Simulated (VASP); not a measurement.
Write the native input for VASP 6.6.1 that does the following.

- Task: relaxation of the atoms
- Functional: PBEsol
- Potentials or basis: VASP PAW PBE potentials, release 64 (Mn_pv, Ge_d)
- Cutoff: 520 eV
- k mesh: 8 × 8 × 8
- Occupations: gaussian, width 0.1 eV
- Spin: collinear spin, ferromagnetic start
- Starting moments: [2.1, 2.1, 2.1, 2.1, 0.0, 0.0, 0.0, 0.0] μB
- Dipole correction: no
- Further INCAR settings: ALGO = Normal; EDIFF = 1e-06; IBRION = 2; EDIFFG = -0.01; NSW = 50

The structure of MnGe lies in POSCAR:

```
MnGe
1.0
    4.7714480604      0.0000000000      0.0000000000
    0.0000000000      4.7714480604      0.0000000000
    0.0000000000      0.0000000000      4.7714480604
Mn Ge
4 4
Direct
    0.6365674120      0.1365674120      0.3634325880
    0.1365674120      0.3634325880      0.6365674120
    0.3634325880      0.6365674120      0.1365674120
    0.8634325880      0.8634325880      0.8634325880
    0.3429959253      0.8429959253      0.6570040747
    0.8429959253      0.6570040747      0.3429959253
    0.6570040747      0.3429959253      0.8429959253
    0.1570040747      0.1570040747      0.1570040747
```

One way to write it, as run:

INCAR

```
PREC = Accurate ; ENCUT = 520
EDIFF = 1E-6 ; ISMEAR = 0
SIGMA = 0.1 ; LREAL = F
LASPH = T ; NELM = 150
ALGO = Normal ; ISIF = 2
LWAVE = F ; LCHARG = F
ISPIN = 2 ; MAGMOM = 2.1 2.1 2.1 2.1 0 0 0 0
LORBIT = 11 ; LMAXMIX = 4
GGA = PS ; IBRION = 2
NSW = 50 ; EDIFFG = -0.01
KPAR = 8
```

KPOINTS

```
Automatic mesh
0
Gamma
  8 8 8
```

Potentials or basis: VASP PAW PBE potentials, release 64 (Mn_pv, Ge_d).

The run is started by

```sh
$ cat potpaw_PBE.64/Mn_pv/POTCAR potpaw_PBE.64/Ge_d/POTCAR > POTCAR
$ mpirun -np 8 vasp_std > vasp.out
```

It gave:

| Item | Value |
| --- | --- |
| Energy gained by relaxing | 0.2 meV/atom |
| Ionic steps | 3 |
| Pressure after relaxing | -7.6 GPa |
| Band gap on the k mesh | zero (filled and empty bands overlap) |
| Net moment | 8.01 μB per cell |
| Site moments | Mn +2.15; Ge -0.13 μB |
| Valence electrons inside the program's atomic spheres | Mn 11.77; Ge 12.45 |

Caveat: the PAW data sets were made with another functional, which shifts forces and pressure a little.

Run time: 2.2 min on 8 MPI ranks on Intel(R) Xeon(R) 6975P-C (Granite Rapids), with other jobs on the host, peak memory 0.6 GiB a rank.
